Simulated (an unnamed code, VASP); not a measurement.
**TiSe2 in two plane-wave programs**

Wanted: the spread between two codes on one cell, functional and k mesh.

Calculated with the unnamed code; plane waves, with VASP 6.6.1 beside it; band structure at PBE.

## Step 1: The starting structure

The structure is trigonal, space group P-3m1 (No. 164). The conventional cell has a = 3.536 Å, b = 3.536 Å, c = 6.004 Å, α = 90.00°, β = 90.00°, γ = 120.00°. Nearest to Se lie 3 Ti at 2.56 Å. Ti has 6 Se at 2.56 Å nearest. Farther neighbours and most contacts between anions are not listed.

## Step 2: unnamed code: band structure, PBE

The unnamed code runs on its default PAW (the set named soft_2) files.

With cell and atoms fixed, the geometry can't cause a difference; cores, projectors, grids and the points listed under the comparison can.

Contents of input.yaml:

```yaml
crystal:
  lattice:
    - [3.536, 0.0, 0.0]
    - [-1.768, 3.0622658278, 0.0]
    - [0.0, 0.0, 6.004]
  atoms:
    - { symbol: Se, position: [0.6666666667, 0.3333333333, 0.7431987793] }
    - { symbol: Se, position: [0.3333333333, 0.6666666667, 0.2568012207] }
    - { symbol: Ti, position: [0.0, 0.0, 0.0] }
hamiltonian:
  xc: pbe
  pseudopotentials: { kind: paw }
kpoints:
  mp_grid: { grid: [6, 6, 4] }
  band_path:
    path:
      - [0.0, 0.0, 0.0]
      - [0.13636, 0.0, 0.0]
      - [0.31818, 0.0, 0.0]
      - [0.5, 0.0, 0.0]
      - [0.4697, 0.06061, 0.0]
      - [0.40909, 0.18182, 0.0]
      - [0.34848, 0.30303, 0.0]
      - [0.30303, 0.30303, 0.0]
      - [0.18182, 0.18182, 0.0]
      - [0.06061, 0.06061, 0.0]
      - [0.0, 0.0, 0.0]
      - [0.0, 0.0, 0.18182]
      - [0.0, 0.0, 0.36364]
      - [0.0, 0.0, 0.5]
      - [0.13636, 0.0, 0.5]
      - [0.31818, 0.0, 0.5]
      - [0.5, 0.0, 0.5]
      - [0.4697, 0.06061, 0.5]
      - [0.40909, 0.18182, 0.5]
      - [0.34848, 0.30303, 0.5]
      - [0.30303, 0.30303, 0.5]
      - [0.18182, 0.18182, 0.5]
      - [0.06061, 0.06061, 0.5]
      - [0.5, 0.0, 0.5]
      - [0.5, 0.0, 0.31818]
      - [0.5, 0.0, 0.13636]
      - [0.5, 0.0, 0.0]
      - [0.33333, 0.33333, 0.13636]
      - [0.33333, 0.33333, 0.31818]
      - [0.33333, 0.33333, 0.5]
    npoints: 1
scf:
  occupations: { method: gaussian, width: 0.01 }
  n_extra_bands: 7
output:
  forces: true
  stress: true
  eigenvalues: true
```

Launch:

```
> dft run input.yaml --threads 2 --pin off --max-ram 4608MiB --backend cpu --events-out ev --progress --plain --runs-dir out
```

Numbers of over 12 decimals in the logs are rounded to 6 here.

The log of the run:

```text
scf.n_extra_bands = 7 over 22 filled bands (N_el = 44.0): the run solves 29 bands
Engine: dft, aarch64-unknown-linux-gnu
Pseudopotentials: kind: paw
Pseudopotential: Se, paw, valence charge 16, recommended cutoff 420 eV (normal), Se.paw
Pseudopotential: Ti, paw, valence charge 12, recommended cutoff 420 eV (normal), Ti.paw
Functional definition: PBE
  parameter kappa = 0.804
  parameter beta = 0.066725
  exchange = pbe_x(kappa = kappa, mu = beta*pi^2/3)
  correlation = pbe_c(beta = beta)
Crystal: 3 atoms, lattice volume = 65.012 Å³
Basis set: ecut = 420 eV, 1287 PW (Γ), exchange–correlation on 48×48×90 points (8 copies of the dense FFT grid, shifted against one another)
Bands: 29, of which v1, the nominal top of the filled ones, is band 22 counted from 1 (21 counted from 0)
Symmetry: 12 space group operations
Space group: P-3m1 (ITA 164), of the structure as read, at distance tolerance 4.0e-5 Å
k-points: 24 of 144
Non-local potential: Se, projectors of the file, l = 0: 2, l = 1: 2, l = 2: 3, l = 3: 1
Non-local potential: Ti, projectors of the file, l = 0: 3, l = 1: 2, l = 2: 3, l = 3: 1
PAW form: soft (Blöchl's): semilocal exchange-correlation on the pseudo side does not see the compensation charge
PAW one-centre angular grid: Se, 590 points (default); XC on 64 Gauss nodes
PAW one-centre angular grid: Ti, 590 points (default); XC on 64 Gauss nodes
Initial density: superposition of atomic densities (neutral atoms: chi_scale 0, normalization atom), corrected by the library's trained network
Initial wavefunctions: pseudopotential atomic-orbital guess
Functional: x = pbe(κ = 0.804, μ = 0.219515), c = pbe(β = 0.066725)
SCF iter   1: F=—  HF=-13441.156763 eV  |F-HF|=—  |Δ(HF+E_count)|=         —  Δρ=2.30e-3  dr2=7.24e-3  ethr=1.77e-3  ⟨swp⟩=6.1  Hψ=2651  notcnv=0
preconditioner: auto → LDOS  [insulator: Δε(μ)=0.010 eV  Ē_g=8.613 eV  σ=0.010 eV  W_gap=0.53  n_scr=22 (ndim 8)  ℏωp=18.4 eV  f_vac=0.030  D(μ)=7.24/eV (n_scr^D=98)  ε∞_Penn≈5.6  β→1.0]
SCF iter   2: F=—  HF=-13441.157043 eV  |F-HF|=—  |Δ(HF+E_count)|=   2.80e-4  Δρ=1.06e-3  dr2=8.47e-4  ethr=1.65e-5  ⟨swp⟩=2.0  Hψ=1116  notcnv=0  defer=49
SCF iter   3: F=—  HF=-13441.157044 eV  |F-HF|=—  |Δ(HF+E_count)|=   1.98e-7  Δρ=7.12e-4  dr2=7.39e-4  ethr=1.93e-6  ⟨swp⟩=2.0  Hψ=970  notcnv=0  defer=49
SCF iter   4: F=—  HF=-13441.156969 eV  |F-HF|=—  |Δ(HF+E_count)|=   7.46e-5  Δρ=2.55e-4  dr2=7.51e-5  ethr=1.68e-6  ⟨swp⟩=2.0  Hψ=1109  notcnv=0  defer=49
SCF iter   5: F=—  HF=-13441.156969 eV  |F-HF|=—  |Δ(HF+E_count)|=   3.80e-7  Δρ=1.33e-4  dr2=1.62e-5  ethr=1.71e-7  ⟨swp⟩=2.0  Hψ=1139  notcnv=0  defer=49
SCF iter   6: F=—  HF=-13441.156969 eV  |F-HF|=—  |Δ(HF+E_count)|=   8.61e-7  Δρ=2.16e-5  dr2=1.91e-7  ethr=3.69e-8  ⟨swp⟩=2.2  Hψ=896  notcnv=0  defer=49
SCF iter   7: F=-13441.156969 eV  HF=-13441.156969 eV  |F-HF|=2.96e-9  |Δ(HF+E_count)|=   3.67e-7  Δρ=6.23e-6  dr2=2.48e-8  ethr=2.27e-10  ⟨swp⟩=8.0  Hψ=3018  notcnv=0
SCF 1 converged in 7 iterations: F = -13441.156969 eV  dr2 = 2.48e-8
  greatest PAW one-centre occupation: 1.000 electrons in one spin orbital (limit 2), on the Se atom at site 1 (counted from 0), in its partial waves of l = 2
NSCF: frozen V_eff on 30 k-points
SCF converged after 7 iterations
Free energy (F): -13441.156969 eV
Harris-Foulkes:  -13441.156969 eV  (|F-HF|=2.96e-9)
Internal energy: -13441.156568 eV  (E = F + TS)
E sigma→0 (E₀):  -13441.156768 eV
Entropy (-TS):   -0.000401 eV (-0.134 meV/atom)
Fermi energy:    9.680076 eV
--- Per-component energies (eV) ---
  E_band       = -922.160156
  E_kinetic    = 509.223233
  E_local      = -5756.349028  (includes V_loc(G=0)·N_el)
  E_nonlocal   = -1184.970131
  E_hartree    = 2780.281527
  E_xc         = -306.898540
  E_vxc        = -319.651696  (∫ρ·V_xc dr)
  E_paw        = -4869.008604  (= ΣΔE_a)
  E_vpaw       = 269.025096  (= ΣTr[D̂ρ^β])
  E_aug_tail   = -0.001083  (compensation charges beyond the density's cutoff)
  E_ewald      = -4613.433942
  E_smearing   = -0.000401  (= −TS)
  E_closure    = 0.000000  (closes the sum)
  Σ components = -13441.156969   (vs F -13441.156969, Δ=0.00e0)
--- Forces (eV/Å), atoms counted from 1 ---
  atom   1  Se    -0.00000000     0.00000000     0.00820725
  atom   2  Se    -0.00000000    -0.00000000    -0.00820725
  atom   3  Ti    -0.00000000    -0.00000000     0.00000000
  max |Σ_I F_I| component: 4.63e-18 eV/Å
--- Stress (GPa, compression-positive) ---
        0.492522       0.000000      -0.000000
       -0.000000       0.492522      -0.000000
       -0.000000      -0.000000       2.053405
  P = ⅓ Tr σ = 1.0128 GPa (10.128 kbar)
--- Band table (eV; the first three rows and the last of 24) ---
  k-point 0: bands = [... 18 lower, 7.3844, 9.8541, 10.1311, 10.1311, 10.1402, 10.1402, 10.2945, 12.9401, ... 3 higher]
  k-point 1: bands = [... 18 lower, 7.4127, 8.4871, 10.0203, 10.0203, 10.1266, 10.1266, 10.7538, 13.1074, ... 3 higher]
  k-point 2: bands = [... 18 lower, 7.4424, 7.4424, 9.9121, 9.9121, 10.1170, 10.1170, 10.8691, 13.2721, ... 3 higher]
  k-point 23: bands = [... 18 lower, 5.8763, 6.5180, 7.5899, 7.5899, 10.7884, 10.9159, 10.9159, 13.0588, ... 3 higher]
```

Run time: 2.7 s. Hardware: 2 threads of Arm Neoverse V1, shared host; peak memory 0.35 GiB.

Reading the cycles: dr2 is the Hartree energy of the density residual (eV), the measure of convergence; HF is the Harris–Foulkes estimate of the energy, which meets the free energy F at convergence.

## Step 3: VASP: band structure, PBE

The same cell, functional, mesh and smearing now go to VASP, with its own data sets and cutoff.

Lines of VASP's logs that name or quote its potential files are left out.

Contents of INCAR:

```
SYSTEM = TiSe2
PREC = Accurate
ENCUT = 410
EDIFF = 1E-08
NELM = 100
ISMEAR = 0
SIGMA = 0.01
LREAL = .FALSE.
ALGO = Normal
GGA = PE
NBANDS = 18
LASPH = .TRUE.
LORBIT = 11
LWAVE = .TRUE.
LCHARG = .FALSE.
KPAR = 4
```

Contents of POSCAR:

```
TiSe2
1.0
    3.5360000000      0.0000000000      0.0000000000
   -1.7680000000      3.0622658278      0.0000000000
    0.0000000000      0.0000000000      6.0040000000
Se Ti
2 1
Direct
    0.6666666667      0.3333333333      0.7431987793
    0.3333333333      0.6666666667      0.2568012207
    0.0000000000      0.0000000000      0.0000000000
```

Contents of KPOINTS:

```
Automatic mesh
0
Gamma
6 6 4
0 0 0
```

Contents of KPOINTS_OPT:

```
Line mode
12
Line-mode
Reciprocal
  0.00000000   0.00000000   0.00000000 GAMMA
  0.50000000   0.00000000   0.00000000 M

  0.50000000   0.00000000   0.00000000 M
  0.33333333   0.33333333   0.00000000 K

  0.33333333   0.33333333   0.00000000 K
  0.00000000   0.00000000   0.00000000 GAMMA

  0.00000000   0.00000000   0.00000000 GAMMA
  0.00000000   0.00000000   0.50000000 A

  0.00000000   0.00000000   0.50000000 A
  0.50000000   0.00000000   0.50000000 L

  0.50000000   0.00000000   0.50000000 L
  0.33333333   0.33333333   0.50000000 H

  0.33333333   0.33333333   0.50000000 H
  0.00000000   0.00000000   0.50000000 A

  0.50000000   0.00000000   0.50000000 L
  0.50000000   0.00000000   0.00000000 M

  0.33333333   0.33333333   0.00000000 K
  0.33333333   0.33333333   0.50000000 H
```

Potentials, in the order of the species: Se_GW and Ti_sv_GW (PBE family, release 64).

Launch:

```
> mpirun -np 4 vasp_std
```

The log of the run:

```text
[banner, memory and clock lines left out]
running    4 mpi-ranks, on    1 nodes
 distrk:  each k-point on    1 cores,    4 groups
 distr:  one band on    1 cores,    1 groups

 POSCAR found type information on POSCAR SeTi
 POSCAR found :  2 types and       3 ions
 LDA part: xc-table for (Slater+PW92), standard interpolation
 POSCAR, INCAR and KPOINTS ok, starting setup
 FFT: planning ... GRIDC
 FFT: planning ... GRID_SOFT
 FFT: planning ... GRID
 WAVECAR not read
 entering main loop
       N       E                     dE             d eps       ncg     rms          rms(c)
DAV:   1     0.181678880364E+03    0.18168E+03   -0.10227E+04   946   0.106E+03
DAV:   2    -0.962252569855E+01   -0.19130E+03   -0.18547E+03  1376   0.450E+02
DAV:   3    -0.255874670434E+02   -0.15965E+02   -0.15328E+02  1432   0.124E+02
DAV:   4    -0.258909019616E+02   -0.30343E+00   -0.30219E+00  1280   0.146E+01
DAV:   5    -0.259035185379E+02   -0.12617E-01   -0.12599E-01  1464   0.340E+00    0.115E+01
DAV:   6    -0.220624132503E+02    0.38411E+01   -0.44322E+01  1372   0.626E+01    0.113E+01
DAV:   7    -0.208658664354E+02    0.11965E+01   -0.27345E+01  1606   0.633E+01    0.449E+00
DAV:   8    -0.206282180593E+02    0.23765E+00   -0.62782E+00  1432   0.253E+01    0.388E+00
DAV:   9    -0.204039275306E+02    0.22429E+00   -0.22151E+00  1526   0.178E+01    0.876E-01
DAV:  10    -0.203934736950E+02    0.10454E-01   -0.74438E-02  1350   0.207E+00    0.443E-01
DAV:  11    -0.203910519405E+02    0.24218E-02   -0.50700E-02  1520   0.248E+00    0.231E-01
DAV:  12    -0.203898944085E+02    0.11575E-02   -0.92178E-03  1520   0.102E+00    0.326E-02
DAV:  13    -0.203898927013E+02    0.17071E-05   -0.37047E-04  1446   0.185E-01    0.172E-02
DAV:  14    -0.203898863005E+02    0.64009E-05   -0.66281E-05  1464   0.832E-02    0.488E-03
DAV:  15    -0.203898874326E+02   -0.11321E-05   -0.10650E-05  1448   0.435E-02    0.492E-03
DAV:  16    -0.203898868208E+02    0.61177E-06   -0.11726E-06  1488   0.137E-02    0.204E-03
DAV:  17    -0.203898868008E+02    0.19985E-07   -0.69453E-07  1584   0.957E-03    0.442E-04
DAV:  18    -0.203898868115E+02   -0.10677E-07   -0.29524E-08   784   0.209E-03    0.511E-05
DAV:  19    -0.203898868096E+02    0.18927E-08   -0.39812E-09   650   0.117E-03
   1 F= -.20389887E+02 E0= -.20389680E+02  d E =-.414216E-03
 Start KPOINTS_OPT (optional k-point list driver)
k-point batch [1-24\108]
       N       E                     dE             ncg
DAV:   1    -0.188966484413E+04   -0.15564E+05      992
DAV:   2    -0.648916981612E+04   -0.45995E+04     1382
DAV:   3    -0.686667443762E+04   -0.37750E+03     1418
DAV:   4    -0.687742502069E+04   -0.10751E+02     1248
DAV:   5    -0.687789455126E+04   -0.46953E+00     1480
DAV:   6    -0.687789944742E+04   -0.48962E-02     1288
DAV:   7    -0.687789972714E+04   -0.27971E-03     1424
DAV:   8    -0.687789972991E+04   -0.27758E-05     1160
DAV:   9    -0.687789973003E+04   -0.11388E-06     1196
DAV:  10    -0.687789973003E+04   -0.35234E-08      944
[...]
k-point batch [97-108\108]
       N       E                     dE             ncg
DAV:   1     0.794790964414E+04   -0.11092E+05      488
DAV:   2     0.567287285491E+04   -0.22750E+04      682
DAV:   3     0.549093038011E+04   -0.18194E+03      692
DAV:   4     0.548738762858E+04   -0.35428E+01      656
DAV:   5     0.548727119133E+04   -0.11644E+00      670
DAV:   6     0.548726989500E+04   -0.12963E-02      600
DAV:   7     0.548726984519E+04   -0.49806E-04      664
DAV:   8     0.548726984475E+04   -0.44307E-06      576
DAV:   9     0.548726984474E+04   -0.84856E-08      536
 writing wavefunctions
```

From OUTCAR (step 3):

```text
ion  position               nearest neighbor table
   1  0.667  0.333  0.743-   3 2.56   3 2.56   3 2.56
   2  0.333  0.667  0.257-   3 2.56   3 2.56   3 2.56
   3  0.000  0.000  0.000-   1 2.56   2 2.56   1 2.56   2 2.56   1 2.56   2 2.56

  LATTYP: Found a hexagonal cell.
 ALAT       =     3.5360000000
 C/A-ratio  =     1.6979638009

 Subroutine GETGRP returns: Found 12 space group operations
 (whereof 12 operations were pure point group operations)

The static configuration has the point symmetry D_3d.

 Found     24 irreducible k-points:

   k-points           NKPTS =     24   k-points in BZ     NKDIM =     24   number of bands    NBANDS=     18

   dimension x,y,z NGX =    24 NGY =   24 NGZ =   40
   dimension x,y,z NGXF=    48 NGYF=   48 NGZF=   80

   ENCUT  =  410.0 eV  30.13 Ry    5.49 a.u.   5.84  5.84  9.91*2*pi/ulx,y,z

   NELECT =      24.0000    total number of electrons

 k-points in reciprocal lattice and weights: Automatic mesh
   0.00000000  0.00000000  0.00000000       0.007
   0.16666667 -0.00000000  0.00000000       0.042
   0.33333333 -0.00000000  0.00000000       0.042
   0.50000000 -0.00000000  0.00000000       0.021
   0.16666667  0.16666667  0.00000000       0.042
   0.33333333  0.16666667  0.00000000       0.083
   0.33333333  0.33333333  0.00000000       0.014
   0.00000000  0.00000000  0.25000000       0.014
   0.16666667 -0.00000000  0.25000000       0.042
[...]
0.33333333  0.16666667  0.50000000       0.083
   0.33333333  0.33333333  0.50000000       0.014

 average (electrostatic) potential at core
       1 -53.2589       2 -53.2589       3 -99.9031

 E-fermi :   4.7999

 k-point     1 :       0.0000    0.0000    0.0000
  band No.  band energies     occupation
    ...
      5      -9.1682      2.00000
      6      -7.7430      2.00000
      7      -0.5669      2.00000
      8       2.5029      2.00000
      9       2.5029      2.00000
     10       4.9770      0.00000
     11       5.2506      0.00000
     12       5.2506      0.00000
     13       5.2612      0.00000
     14       5.2612      0.00000
    ...

 k-point     2 :       0.1667   -0.0000    0.0000
  band No.  band energies     occupation
    ...
      8       1.9062      2.00000
      9       2.5710      2.00000
     10       3.1626      2.00000
     11       4.2101      2.00000
     12       4.6543      2.00000
     13       5.2209      0.00000
     14       5.9520      0.00000
     15       6.0377      0.00000
     16       7.7329      0.00000
     17       8.0142      0.00000
    ...

 k-point     3 :       0.3333   -0.0000    0.0000
  band No.  band energies     occupation
    ...
      8       0.8921      2.00000
      9       1.3484      2.00000
     10       2.5956      2.00000
     11       3.2882      2.00000
     12       3.5507      2.00000
     13       4.9769      0.00000
     14       6.1487      0.00000
     15       6.3815      0.00000
     16       8.0779      0.00000
     17       8.2479      0.00000
    ...

  Total       -0.0192432     -0.0192432      0.6148491     -0.0000000      0.0000000      0.0000000
  in kB       -0.4742335     -0.4742335     15.1524649     -0.0000000      0.0000000      0.0000000
  external PRESSURE =       4.7346660 kB  Pullay stress =       0.0000000 kB

  energy-cutoff  :      410.00
  volume of cell :       65.01
      direct lattice vectors                 reciprocal lattice vectors
     3.536000000  0.000000000  0.000000000     0.282805430  0.163277791  0.000000000
    -1.768000000  3.062265828  0.000000000     0.000000000  0.326555582  0.000000000
     0.000000000  0.000000000  6.004000000     0.000000000  0.000000000  0.166555630

 POSITION                                       TOTAL-FORCE (eV/Angst)
 -----------------------------------------------------------------------------------
      1.76800      1.02076      4.46217         0.000000     -0.000000     -0.000157
     -0.00000      2.04151      1.54183        -0.000000      0.000000      0.000157
      0.00000      0.00000      0.00000        -0.000000      0.000000      0.000000
 -----------------------------------------------------------------------------------
    total drift:                                0.000000      0.000000     -0.000000

  FREE ENERGIE OF THE ION-ELECTRON SYSTEM (eV)
  ---------------------------------------------------
  free  energy   TOTEN  =       -20.3898868096 eV

  energy  without entropy=      -20.3894725938  energy(sigma->0) =      -20.38967970

 total charge
# of ion       s       p       d       f       tot
--------------------------------------------------
    1        1.464   2.317   0.035   0.000   3.816
    2        1.464   2.317   0.035   0.000   3.816
    3        2.193   6.028   1.582   0.008   9.810
--------------------------------------------------
tot          5.120  10.663   1.651   0.008  17.442

[... 3 further parts left out ...]
```

This run has no spin polarisation, so a moment on Ti, if there is one, isn't seen.

## Step 4: Side by side

Known differences besides the potentials themselves: the data sets hold 44 valence electrons in the unnamed code (default PAW (the set named soft_2) files) and 24 in VASP; the cutoff is 420 eV in the unnamed code and 410 eV in VASP. Total energies have different zeros and are not compared.

At this near-relaxed geometry the largest component of a force difference is 8 meV/Å. Levels from 3 eV below to 2 eV above the Fermi level differ by 1 meV r.m.s. and 5 meV at most; each VASP level is matched to the nearest of the unnamed code, which flatters the figure a little. Not compared: the pressure (VASP's GW data sets at this cutoff don't carry it).

## Step 5: Other set-ups

Further runs change the set-up of one program: the unnamed code's method, potentials or start, or VASP's data sets, cutoff or form of LDA. The table gives the unnamed code less VASP for each quantity, since a change that brings one quantity closer may part another.

```csv
run,r.m.s. force difference (meV/Å)
as above,3.9
The unnamed code's all-electron LAPW method,4.1
```

The further unnamed-code run took 15 s on 2 threads of Arm Neoverse V1, shared host.

## Step 6: Outcome

| Quantity | Value |
| --- | --- |
| r.m.s. difference of levels near the Fermi level (band structure, PBE) | 1.5 meV |

The r.m.s. difference of levels near the Fermi level is 1.5 meV (band structure, PBE), within the 80 meV picked in this series as the mark of a large difference. For band structure, PBE, no further run moves any of the tabulated differences by more than a quarter of its size. How closely two codes agree says nothing of how well the functional describes the real material.

[Lines on the potential files, build, host, timing and source positions are cut from VASP's logs without a mark.]

[Logs are printed without paths, hosts, clocks, repeated set-up lines and the standing remarks that a program may print on its own settings, such as how far it seeks lower states.]

[Hosts, paths, dates, database ids (printed as entryN), source tags and the programs' standing remarks are cut or masked in the printed files.]
